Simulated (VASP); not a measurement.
# A VASP study of SmS (r2SCAN + U): structure first, properties next, part 7 of 8

What structure and properties does r2SCAN + U give SmS, and how near are they to the measured ones? The start is a cell from a database of measured crystal structures.

VASP 6.6.1, plane waves and PAW; the level of theory is named at each step.

Still holding for the runs below: The cell holds one magnetic atom, so no antiferromagnetic order fits into it. DFT+U on an f shell has many metastable occupations, and no search among them was made.

So far, moment of the cell, from the last line of the log (μB): step 2 (full relaxation (r2SCAN + U)) 5.87; step 3 (second relaxation) 5.87; step 5 (band structure (r2SCAN + U)) 5.87; step 6 (density of states (r2SCAN + U)) 5.90. The relaxed cell has a = 5.845 Å (conventional setting).

The database entry behind the starting cell differs from later determinations by our own check (inexact against later determinations), so it need not match the best structure at ambient conditions.

## Step 8: Independent-particle dielectric function (r2SCAN + U)

Level of this step: r2SCAN, DFT+U (Sm f 6 eV), spin-polarised from a ferromagnetic start; plane waves and PAW (Sm, S) (VASP).

LOPTICS sums transitions from filled to empty bands. NBANDS is raised for it.

File INCAR:

```
SYSTEM = SmS
PREC = Accurate
ENCUT = 450
EDIFF = 1E-06
NELM = 150
ISMEAR = 0
SIGMA = 0.05
LREAL = .FALSE.
ALGO = Normal
METAGGA = R2SCAN
LASPH = .TRUE.
NBANDS = 27
ISPIN = 2
MAGMOM = 5.454 -0.083
LDAU = .TRUE.
LDAUTYPE = 2
LDAUL = 3 -1
LDAUU = 6 0
LDAUJ = 0 0
LDAUPRINT = 1
LMAXMIX = 6
AMIX = 0.2
BMIX = 1E-04
AMIX_MAG = 0.8
BMIX_MAG = 1E-04
LORBIT = 11
LWAVE = .FALSE.
LCHARG = .FALSE.
KPAR = 2
LOPTICS = .TRUE.
NEDOS = 1500
CSHIFT = 0.1
```

File POSCAR:

```
SmS
1.0
    0.0000000000      2.9225601002      2.9225601002
    2.9225601002      0.0000000000      2.9225601002
    2.9225601002      2.9225601002      0.0000000000
Sm S
1 1
Direct
    0.5000000000      0.5000000000      0.5000000000
    0.0000000000      0.0000000000      0.0000000000
```

File KPOINTS:

```
Automatic mesh
0
Gamma
10 10 10
0 0 0
```

Potentials, in the order of the species: Sm and S (PBE family, release 64).

On the command line:

```sh
$ mpirun -np 2 vasp_std
```

The log of the run:

```text
[... set-up lines as in an earlier step ...]
 entering main loop
       N       E                     dE             d eps       ncg     rms          rms(c)
DAV:   1     0.101556427821E+03    0.10156E+03   -0.70128E+03  7299   0.269E+03
DAV:   2    -0.260813021722E+02   -0.12764E+03   -0.11415E+03  7111   0.322E+02
DAV:   3    -0.432776075464E+02   -0.17196E+02   -0.16655E+02  8262   0.934E+01
DAV:   4    -0.457057878253E+02   -0.24282E+01   -0.23179E+01  9758   0.235E+01
DAV:   5    -0.458543400822E+02   -0.14855E+00   -0.14794E+00  8941   0.684E+00    0.878E+01
DAV:   6    -0.467349141005E+02   -0.88057E+00   -0.31071E+01  7075   0.762E+01    0.496E+01
DAV:   7    -0.461171621385E+02    0.61775E+00   -0.45008E+00  7412   0.388E+01    0.324E+01
DAV:   8    -0.462580855588E+02   -0.14092E+00   -0.11573E+00  8664   0.100E+01    0.199E+01
DAV:   9    -0.465954337729E+02   -0.33735E+00   -0.12191E+00  7730   0.128E+01    0.120E+01
DAV:  10    -0.468860041044E+02   -0.29057E+00   -0.83975E-01  8998   0.639E+00    0.598E+00
DAV:  11    -0.468162303614E+02    0.69774E-01   -0.23216E-01  6411   0.135E+01    0.375E+00
DAV:  12    -0.469461309488E+02   -0.12990E+00   -0.56003E-01  8673   0.112E+01    0.426E+00
DAV:  13    -0.469022058854E+02    0.43925E-01   -0.14974E-01  6832   0.121E+01    0.127E+00
DAV:  14    -0.468985220125E+02    0.36839E-02   -0.17649E-02  9186   0.283E+00    0.579E-01
DAV:  15    -0.468989842629E+02   -0.46225E-03   -0.27785E-03  8019   0.357E-01    0.532E-01
DAV:  16    -0.468997842859E+02   -0.80002E-03   -0.12149E-02  6457   0.222E+00    0.466E-01
DAV:  17    -0.468995693869E+02    0.21490E-03   -0.85194E-04  9152   0.423E-01    0.388E-01
DAV:  18    -0.468991884330E+02    0.38095E-03   -0.58776E-04  6319   0.610E-01    0.264E-01
DAV:  19    -0.468989850173E+02    0.20342E-03   -0.19296E-03  6789   0.905E-01    0.586E-02
DAV:  20    -0.468990148445E+02   -0.29827E-04   -0.20245E-04  8858   0.161E-01    0.448E-02
DAV:  21    -0.468990168526E+02   -0.20081E-05   -0.18156E-05  8861   0.673E-02    0.216E-02
DAV:  22    -0.468990184565E+02   -0.16039E-05   -0.17939E-06  6392   0.359E-02    0.178E-02
DAV:  23    -0.468990200290E+02   -0.15725E-05   -0.73609E-07  4722   0.262E-02    0.145E-02
DAV:  24    -0.468990215511E+02   -0.15220E-05   -0.31763E-06  5590   0.438E-02    0.616E-03
DAV:  25    -0.468990220963E+02   -0.54526E-06   -0.23851E-06  5225   0.914E-03
   1 F= -.46899022E+02 E0= -.46895938E+02  d E =-.616827E-02  mag=     5.8569
 optical routines
 imaginary and real dielectric function
 direction            1
 direction            2
 direction            3
```

It took 3.4 min on 2 MPI ranks of Intel Xeon 6975P-C (Granite Rapids), shared host; peak memory 0.73 GiB.

OUTCAR, selected parts (step 8):

```text
   k-points           NKPTS =     47   k-points in BZ     NKDIM =     47   number of bands    NBANDS=     27

   NELECT =      22.0000    total number of electrons

atom =   1  type =  1  l = 3

 onsite density matrix

spin component  1

  0.8182  0.0000  0.2114  0.0000  0.0000  0.0000  0.0000
  0.0000  0.9833  0.0000 -0.0000  0.0000 -0.0000 -0.0000
  0.2114  0.0000  0.7090 -0.0000  0.0000  0.0000  0.0000
  0.0000 -0.0000 -0.0000  0.9819  0.0000  0.0000  0.0000
  0.0000  0.0000  0.0000  0.0000  0.7090  0.0000 -0.2114
  0.0000 -0.0000  0.0000  0.0000  0.0000  0.5452 -0.0000
  0.0000 -0.0000  0.0000  0.0000 -0.2114 -0.0000  0.8182

spin component  2

  0.0024  0.0000  0.0011  0.0000 -0.0000  0.0000  0.0000
  0.0000  0.0001 -0.0000 -0.0000  0.0000 -0.0000 -0.0000
  0.0011 -0.0000  0.0018 -0.0000  0.0000  0.0000  0.0000
  0.0000 -0.0000 -0.0000  0.0033  0.0000  0.0000  0.0000
 -0.0000  0.0000  0.0000  0.0000  0.0018  0.0000 -0.0011
  0.0000 -0.0000  0.0000  0.0000  0.0000  0.0010 -0.0000
  0.0000 -0.0000  0.0000  0.0000 -0.0011 -0.0000  0.0024

 occupancies and eigenvectors

  o =  0.0001  v =  0.0000  0.0000  0.0000  0.0000  0.0000  0.0000  0.0000 -0.0000 -1.0000 -0.0000  0.0000 -0.0000 -0.0000  0.0000      0.0000  0.0000  0.0000  0.0000  0.0000  0.0000  0.0000  0.0000  0.0000  0.0000  0.0000  0.0000  0.0000  0.0000
  o =  0.0010  v =  0.0000  0.0000  0.0000  0.0000  0.0000  0.0000  0.0000  0.0012  0.0000 -0.0015  0.0000 -0.0004 -1.0000 -0.0003      0.0000  0.0000  0.0000  0.0000  0.0000  0.0000  0.0000  0.0000  0.0000  0.0000  0.0000  0.0000  0.0000  0.0000
  o =  0.0010  v =  0.0000  0.0000  0.0000  0.0000  0.0000  0.0000  0.0000  0.6116 -0.0000 -0.7896 -0.0000  0.0396  0.0019  0.0307      0.0000  0.0000  0.0000  0.0000  0.0000  0.0000  0.0000  0.0000  0.0000  0.0000  0.0000  0.0000  0.0000  0.0000
  o =  0.0010  v =  0.0000  0.0000  0.0000  0.0000  0.0000  0.0000  0.0000  0.0307  0.0000 -0.0396  0.0000 -0.7896  0.0006 -0.6116      0.0000  0.0000  0.0000  0.0000  0.0000  0.0000  0.0000  0.0000  0.0000  0.0000  0.0000  0.0000  0.0000  0.0000
  o =  0.0033  v =  0.0000  0.0000  0.0000  0.0000  0.0000  0.0000  0.0000 -0.7905 -0.0000 -0.6123 -0.0020 -0.0067 -0.0000  0.0087      0.0000  0.0000  0.0000  0.0000  0.0000  0.0000  0.0000  0.0000  0.0000  0.0000  0.0000  0.0000  0.0000  0.0000
  o =  0.0033  v =  0.0000  0.0000  0.0000  0.0000  0.0000  0.0000  0.0000  0.0087  0.0000  0.0067 -0.0063 -0.6123 -0.0000  0.7905      0.0000  0.0000  0.0000  0.0000  0.0000  0.0000  0.0000  0.0000  0.0000  0.0000  0.0000  0.0000  0.0000  0.0000
  o =  0.0033  v =  0.0000  0.0000  0.0000  0.0000  0.0000  0.0000  0.0000 -0.0015  0.0000 -0.0012  1.0000 -0.0038  0.0000  0.0050      0.0000  0.0000  0.0000  0.0000  0.0000  0.0000  0.0000  0.0000  0.0000  0.0000  0.0000  0.0000  0.0000  0.0000
  o =  0.5452  v =  0.0000  0.0000  0.0000  0.0000  0.0984 -0.9922  0.0762  0.0000  0.0000  0.0000  0.0000  0.0000  0.0000  0.0000      0.0000  0.0000  0.0000  0.0000  0.0000  0.0000  0.0000  0.0000  0.0000  0.0000  0.0000  0.0000  0.0000  0.0000
  o =  0.5452  v = -0.6124  0.0000  0.7906  0.0000  0.0000  0.0000  0.0000  0.0000  0.0000  0.0000  0.0000  0.0000  0.0000  0.0000      0.0000  0.0000  0.0000  0.0000  0.0000  0.0000  0.0000  0.0000  0.0000  0.0000  0.0000  0.0000  0.0000  0.0000
  o =  0.5452  v =  0.0000  0.0000 -0.0000  0.0000  0.7844  0.1244  0.6076  0.0000  0.0000  0.0000  0.0000  0.0000  0.0000  0.0000      0.0000  0.0000  0.0000  0.0000  0.0000  0.0000  0.0000  0.0000  0.0000  0.0000  0.0000  0.0000  0.0000  0.0000
  o =  0.9819  v = -0.7906  0.0000 -0.6124 -0.0000 -0.0000 -0.0000 -0.0000  0.0000  0.0000  0.0000  0.0000  0.0000  0.0000  0.0000      0.0000  0.0000  0.0000  0.0000  0.0000  0.0000  0.0000  0.0000  0.0000  0.0000  0.0000  0.0000  0.0000  0.0000
  o =  0.9819  v =  0.0000 -0.0000  0.0000 -0.9871  0.0979 -0.0000 -0.1264  0.0000  0.0000  0.0000  0.0000  0.0000  0.0000  0.0000      0.0000  0.0000  0.0000  0.0000  0.0000  0.0000  0.0000  0.0000  0.0000  0.0000  0.0000  0.0000  0.0000  0.0000
  o =  0.9819  v =  0.0000 -0.0000 -0.0000 -0.1599 -0.6045 -0.0000  0.7804  0.0000  0.0000  0.0000  0.0000  0.0000  0.0000  0.0000      0.0000  0.0000  0.0000  0.0000  0.0000  0.0000  0.0000  0.0000  0.0000  0.0000  0.0000  0.0000  0.0000  0.0000
  o =  0.9833  v =  0.0000 -1.0000  0.0000  0.0000  0.0000  0.0000 -0.0000  0.0000  0.0000  0.0000  0.0000  0.0000  0.0000  0.0000      0.0000  0.0000  0.0000  0.0000  0.0000  0.0000  0.0000  0.0000  0.0000  0.0000  0.0000  0.0000  0.0000  0.0000

 E-fermi :   5.0738

 spin component 1
 k-point     1 :       0.0000    0.0000    0.0000
  band No.  band energies     occupation
    ...
      8       0.7543      1.00000
      9       0.9639      1.00000
     10       2.7705      1.00000
     11       2.7705      1.00000
     12       2.7705      1.00000
     13       5.1464      0.02007
     14       5.1468      0.01947
     15       5.1468      0.01947
     16       5.8456      0.00000
     17       5.8456      0.00000
    ...

 k-point     2 :       0.1000    0.0000    0.0000
  band No.  band energies     occupation
    ...
      8       0.7390      1.00000
      9       0.9688      1.00000
     10       2.4213      1.00000
     11       2.5423      1.00000
     12       2.5423      1.00000
     13       5.1038      0.19838
     14       5.1041      0.19620
     15       5.1473      0.01888
     16       5.9428      0.00000
     17       6.0727      0.00000
    ...

  Total       -0.0242092     -0.0242092     -0.0242092      0.0000000      0.0000000     -0.0000000
  in kB       -0.7769092     -0.7769092     -0.7769092      0.0000000      0.0000000     -0.0000000
  external PRESSURE =      -0.7769092 kB  Pullay stress =       0.0000000 kB

  FREE ENERGIE OF THE ION-ELECTRON SYSTEM (eV)
  ---------------------------------------------------
  free  energy   TOTEN  =       -46.8990220963 eV

  energy  without entropy=      -46.8928538229  energy(sigma->0) =      -46.89593796

 plasma frequency squared (from intraband transitions) (eV^2)
  --------------------------------------------------------------------------------------
       5.182       0.000       0.000
       0.000       5.182      -0.000
       0.000      -0.000       5.182

 magnetization (x)
# of ion       s       p       d       f       tot
--------------------------------------------------
    1       -0.033  -0.163   0.096   5.545   5.446
    2       -0.009  -0.074   0.000   0.000  -0.083
--------------------------------------------------
tot         -0.042  -0.236   0.096   5.545   5.363

[... 8 parts as in an earlier step ...]

[... 14 further parts left out ...]
```

These are independent-particle spectra without excitons or local fields, and fine structure depends on the mesh and on CSHIFT. The intraband (Drude) part is not in this spectrum.

This step gave:

```yaml
scf_cycles: 25
bands: 27
irreducible_k_points: 47
energy_at_zero_smearing: -46.90 eV
fermi_energy: 5.074 eV
pressure: -0.07769 GPa
moment_of_the_cell_from_the_last_line_of_the_log: 5.857 μB
```

The imaginary dielectric function, xx has structure finer than the step of the table below, so its rows give means over 1 eV, whole bins alone (the curve runs from 0 to 25.0 eV). Peaks (eV: height): 0.1: 46.8, 0.8: 31.1, 7.0: 7.48.

Imaginary dielectric function, xx against photon energy; means over each step:

photon energy (eV), imaginary dielectric function, xx and a bar:
```
        1       15.5 ##############################
        2        1.5 ##
        3        1.2 #
        4        2.7 #####
        5        3.9 #######
        6        5.3 ##########
        7        6.3 ############
        8        6.3 ############
        9        5.3 ##########
       10        3.0 #####
       11        1.7 ##
       12        1.3 ##
       13        1.1 #
       14        1.2 ##
       15        1.0 #
       16        1.0 #
       17        0.8 #
       18        0.5 
       19        0.4 
       20        0.5 
       21        0.7 #
       22        1.1 #
       23        1.6 ##
       24        1.9 ###
```

Real dielectric function, xx against photon energy:

| photon energy (eV) | real dielectric function, xx |
| --- | --- |
| 0.0 | 84.2 |
| 0.5 | 11.4 |
| 1.0 | -8.35 |
| 1.5 | -1.72 |
| 2.0 | 1.93 |
| 2.5 | 3.53 |
| 3.0 | 4.94 |
| 3.5 | 5.64 |
| 4.0 | 6.23 |
| 4.5 | 6.02 |
| 5.0 | 5.23 |
| 5.5 | 5.98 |
| 6.0 | 4.10 |
| 6.5 | 3.97 |
| 7.0 | 3.44 |
| 7.5 | 2.14 |
| 8.0 | 0.730 |
| 8.5 | 0.300 |
| 9.0 | -0.853 |
| 9.5 | -1.94 |
| 10.0 | -1.85 |
| 10.5 | -1.43 |
| 11.0 | -1.37 |
| 11.5 | -0.434 |
| 12.0 | -0.353 |
| 12.5 | -0.252 |
| 13.0 | -0.0335 |
| 13.5 | 0.198 |
| 14.0 | 0.210 |
| 14.5 | 0.168 |
| 15.0 | 0.250 |
| 15.5 | 0.325 |
| 16.0 | 0.309 |
| 16.5 | 0.277 |
| 17.0 | 0.250 |
| 17.5 | 0.326 |
| 18.0 | 0.390 |
| 18.5 | 0.575 |
| 19.0 | 0.869 |
| 19.5 | 0.861 |
| 20.0 | 1.00 |
| 20.5 | 1.07 |
| 21.0 | 1.37 |
| 21.5 | 1.37 |
| 22.0 | 1.28 |
| 22.5 | 1.36 |
| 23.0 | 1.13 |
| 23.5 | 0.728 |
| 24.0 | 0.675 |
| 24.5 | 0.133 |

## Step 9: Bands along the symmetry lines (r2SCAN + U + SOC)

This step: r2SCAN, DFT+U (Sm f 6 eV), spin-orbit coupling, spin-polarised from a ferromagnetic start; plane waves and PAW (Sm, S) (VASP 6.6.1).

Levels along the symmetry lines show where the bands peak and cross; KPOINTS_OPT computes them in the converged potential. Spin-orbit coupling needs spinors and the noncollinear program, where each band holds one electron.

Edit INCAR of step 8 so:

```diff
@@ -11,5 +11,9 @@
 LASPH = .TRUE.
-NBANDS = 27
-ISPIN = 2
-MAGMOM = 5.454 -0.083
+LNONCOLLINEAR = .TRUE.
+MAGMOM = 0 0 5.454 0 0 -0.083
+NBANDS = 34
+GGA_COMPAT = .FALSE.
+LSORBIT = .TRUE.
+LORBMOM = .TRUE.
+ISYM = -1
 LDAU = .TRUE.
@@ -29,4 +33 @@
 KPAR = 2
-LOPTICS = .TRUE.
-NEDOS = 1500
-CSHIFT = 0.1
```

POSCAR is that of step 8.

File KPOINTS:

```
Automatic mesh
0
Gamma
5 5 5
0 0 0
```

File KPOINTS_OPT:

```
Line mode
16
Line-mode
Reciprocal
  0.00000000   0.00000000   0.00000000 GAMMA
  0.50000000   0.00000000   0.50000000 X

  0.50000000   0.00000000   0.50000000 X
  0.50000000   0.25000000   0.75000000 W

  0.50000000   0.25000000   0.75000000 W
  0.37500000   0.37500000   0.75000000 K

  0.37500000   0.37500000   0.75000000 K
  0.00000000   0.00000000   0.00000000 GAMMA

  0.00000000   0.00000000   0.00000000 GAMMA
  0.50000000   0.50000000   0.50000000 L

  0.50000000   0.50000000   0.50000000 L
  0.62500000   0.25000000   0.62500000 U

  0.62500000   0.25000000   0.62500000 U
  0.50000000   0.25000000   0.75000000 W

  0.50000000   0.25000000   0.75000000 W
  0.50000000   0.50000000   0.50000000 L

  0.50000000   0.50000000   0.50000000 L
  0.37500000   0.37500000   0.75000000 K

  0.62500000   0.25000000   0.62500000 U
  0.50000000   0.00000000   0.50000000 X
```

On the command line:

```sh
$ mpirun -np 2 vasp_ncl
```

The log of the run:

```text
[... set-up lines as in an earlier step ...]
 entering main loop
       N       E                     dE             d eps       ncg     rms          rms(c)
DAV:   1     0.160452535561E+03    0.16045E+03   -0.71937E+03 11660   0.436E+03
DAV:   2     0.163442874073E+00   -0.16029E+03   -0.14269E+03 12130   0.459E+02
DAV:   3    -0.397211919797E+02   -0.39885E+02   -0.38627E+02 13904   0.252E+02
DAV:   4    -0.451551418555E+02   -0.54339E+01   -0.53615E+01 16292   0.843E+01
DAV:   5    -0.461631098561E+02   -0.10080E+01   -0.99819E+00 16752   0.294E+01    0.578E+01
DAV:   6    -0.475394995976E+02   -0.13764E+01   -0.31391E+01 14220   0.126E+02    0.377E+01
DAV:   7    -0.484575431879E+02   -0.91804E+00   -0.23501E+00 15776   0.578E+01    0.287E+01
DAV:   8    -0.483252394604E+02    0.13230E+00   -0.11060E+00 16144   0.410E+01    0.211E+01
DAV:   9    -0.484568446264E+02   -0.13161E+00   -0.19599E+00 15896   0.404E+01    0.138E+01
DAV:  10    -0.485523989234E+02   -0.95554E-01   -0.38479E-01 17000   0.140E+01    0.810E+00
DAV:  11    -0.485528344005E+02   -0.43548E-03   -0.27889E-01 16640   0.134E+01    0.365E+00
DAV:  12    -0.485653793708E+02   -0.12545E-01   -0.53632E-02 16952   0.373E+00    0.309E+00
DAV:  13    -0.485748526700E+02   -0.94733E-02   -0.17396E-02 16840   0.377E+00    0.216E+00
DAV:  14    -0.485901213460E+02   -0.15269E-01   -0.17838E-02 15992   0.624E+00    0.131E+00
DAV:  15    -0.486036171684E+02   -0.13496E-01   -0.10051E-02 16600   0.403E+00    0.140E+00
DAV:  16    -0.486284263666E+02   -0.24809E-01   -0.96876E-03 15936   0.696E+00    0.819E-01
DAV:  17    -0.486482762955E+02   -0.19850E-01   -0.83352E-03 16576   0.491E+00    0.627E-01
DAV:  18    -0.486597654373E+02   -0.11489E-01   -0.41142E-03 16808   0.276E+00    0.646E-01
DAV:  19    -0.486608444594E+02   -0.10790E-02   -0.60352E-03 16632   0.288E-01    0.655E-01
DAV:  20    -0.486608306219E+02    0.13837E-04   -0.64553E-04 13184   0.129E-01    0.693E-01
DAV:  21    -0.486615137138E+02   -0.68309E-03   -0.21139E-04 16504   0.209E-01    0.693E-01
DAV:  22    -0.486618253077E+02   -0.31159E-03   -0.14981E-04 16656   0.827E-02    0.707E-01
DAV:  23    -0.486644997788E+02   -0.26745E-02   -0.10418E-04 15624   0.648E-01    0.700E-01
DAV:  24    -0.486616087689E+02    0.28910E-02   -0.79806E-05 15408   0.697E-01    0.706E-01
DAV:  25    -0.486591061039E+02    0.25027E-02   -0.25658E-04 14248   0.651E-01    0.704E-01
DAV:  26    -0.486446451785E+02    0.14461E-01   -0.23161E-03 15088   0.363E+00    0.741E-01
DAV:  27    -0.486015601707E+02    0.43085E-01   -0.18722E-02 14416   0.115E+01    0.115E+00
DAV:  28    -0.486080908577E+02   -0.65307E-02   -0.41213E-03 16672   0.189E+00    0.962E-01
DAV:  29    -0.486079606022E+02    0.13026E-03   -0.13037E-03 16720   0.203E-01    0.109E+00
DAV:  30    -0.486035912582E+02    0.43693E-02   -0.37323E-04 16240   0.127E+00    0.121E+00
[...]
DAV:  64    -0.485408984205E+02    0.18684E-03   -0.84116E-04 15904   0.137E+00    0.398E-01
DAV:  65    -0.485409655926E+02   -0.67172E-04   -0.73591E-04 15952   0.728E-01    0.387E-01
DAV:  66    -0.485390618450E+02    0.19037E-02   -0.24797E-03 15280   0.371E+00    0.403E-01
DAV:  67    -0.485399252383E+02   -0.86339E-03   -0.56457E-04 16664   0.129E+00    0.309E-01
DAV:  68    -0.485404605877E+02   -0.53535E-03   -0.36962E-04 15656   0.104E+00    0.277E-01
DAV:  69    -0.485411703986E+02   -0.70981E-03   -0.36753E-04 15684   0.812E-01    0.240E-01
DAV:  70    -0.485419072388E+02   -0.73684E-03   -0.89027E-04 15328   0.171E+00    0.200E-01
DAV:  71    -0.485426194725E+02   -0.71223E-03   -0.91518E-04 16542   0.184E+00    0.181E-01
DAV:  72    -0.485429046824E+02   -0.28521E-03   -0.57306E-04 14992   0.700E-01    0.195E-01
DAV:  73    -0.485429727357E+02   -0.68053E-04   -0.78095E-05 16976   0.223E-01    0.210E-01
DAV:  74    -0.485429595442E+02    0.13192E-04   -0.19421E-05 15800   0.502E-02    0.215E-01
DAV:  75    -0.485429594134E+02    0.13086E-06   -0.28719E-06 11168   0.174E-02
   1 F= -.48542959E+02 E0= -.48542622E+02  d E =-.675499E-03  mag=    -0.0057    -0.0008     5.9709
 Start KPOINTS_OPT (optional k-point list driver)
k-point batch [1-125\160]
       N       E                     dE             ncg
DAV:   1     0.879591507775E+04   -0.57582E+05    11716
DAV:   2    -0.129677139572E+05   -0.21764E+05    13124
DAV:   3    -0.175152290174E+05   -0.45475E+04    15226
DAV:   4    -0.180845070840E+05   -0.56928E+03    16494
DAV:   5    -0.182049263940E+05   -0.12042E+03    16664
DAV:   6    -0.182377342128E+05   -0.32808E+02    16332
DAV:   7    -0.182448453020E+05   -0.71111E+01    16016
DAV:   8    -0.182465740248E+05   -0.17287E+01    15328
DAV:   9    -0.182470192957E+05   -0.44527E+00    15408
DAV:  10    -0.182471613765E+05   -0.14208E+00    14864
DAV:  11    -0.182472044539E+05   -0.43077E-01    15056
DAV:  12    -0.182472198434E+05   -0.15389E-01    14960
DAV:  13    -0.182472249897E+05   -0.51464E-02    15120
DAV:  14    -0.182472270226E+05   -0.20328E-02    15032
DAV:  15    -0.182472277512E+05   -0.72866E-03    14192
DAV:  16    -0.182472280726E+05   -0.32134E-03    12520
DAV:  17    -0.182472282025E+05   -0.12997E-03    10960
DAV:  18    -0.182472282609E+05   -0.58385E-04    10344
DAV:  19    -0.182472282839E+05   -0.22979E-04     9512
DAV:  20    -0.182472282926E+05   -0.86830E-05     8680
DAV:  21    -0.182472282957E+05   -0.31522E-05     8064
DAV:  22    -0.182472282972E+05   -0.14664E-05     7768
DAV:  23    -0.182472282981E+05   -0.90140E-06     7536
k-point batch [126-160\160]
       N       E                     dE             ncg
DAV:   1     0.505932857999E+05   -0.20529E+05     3286
DAV:   2     0.445091829441E+05   -0.60841E+04     3670
DAV:   3     0.432592082754E+05   -0.12500E+04     4140
DAV:   4     0.431007549407E+05   -0.15845E+03     4696
DAV:   5     0.430670573749E+05   -0.33698E+02     4684
DAV:   6     0.430572228707E+05   -0.98345E+01     4600
DAV:   7     0.430552432534E+05   -0.19796E+01     4480
DAV:   8     0.430547161456E+05   -0.52711E+00     4312
DAV:   9     0.430545852567E+05   -0.13089E+00     4320
DAV:  10     0.430545431453E+05   -0.42111E-01     4208
DAV:  11     0.430545294402E+05   -0.13705E-01     4264
DAV:  12     0.430545243230E+05   -0.51172E-02     4240
DAV:  13     0.430545224407E+05   -0.18824E-02     4256
DAV:  14     0.430545217043E+05   -0.73633E-03     4248
DAV:  15     0.430545214282E+05   -0.27610E-03     4032
DAV:  16     0.430545213107E+05   -0.11753E-03     3432
DAV:  17     0.430545212631E+05   -0.47565E-04     3008
DAV:  18     0.430545212401E+05   -0.23082E-04     2872
DAV:  19     0.430545212298E+05   -0.10247E-04     2720
DAV:  20     0.430545212253E+05   -0.44998E-05     2488
DAV:  21     0.430545212233E+05   -0.20223E-05     2440
DAV:  22     0.430545212227E+05   -0.61726E-06     2224
```

It took 78 min on 2 MPI ranks; peak memory 1.3 GiB.

[end of part 7 of 8]

[Lines on the potential files, build, host, timing and source positions are cut from VASP's logs without a mark.]

[Logs are printed without paths, hosts, clocks, repeated set-up lines and the standing remarks that a program may print on its own settings, such as how far it seeks lower states.]

[Hosts, paths, dates, database ids (printed as entryN), source tags and the programs' standing remarks are cut or masked in the printed files.]

[A measured line is paired with the nearest computed mode of its activity, which favours agreement.]

[In band tables of VASP the shares of atoms and orbitals are scaled to a sum of 1 inside the atoms' spheres.]
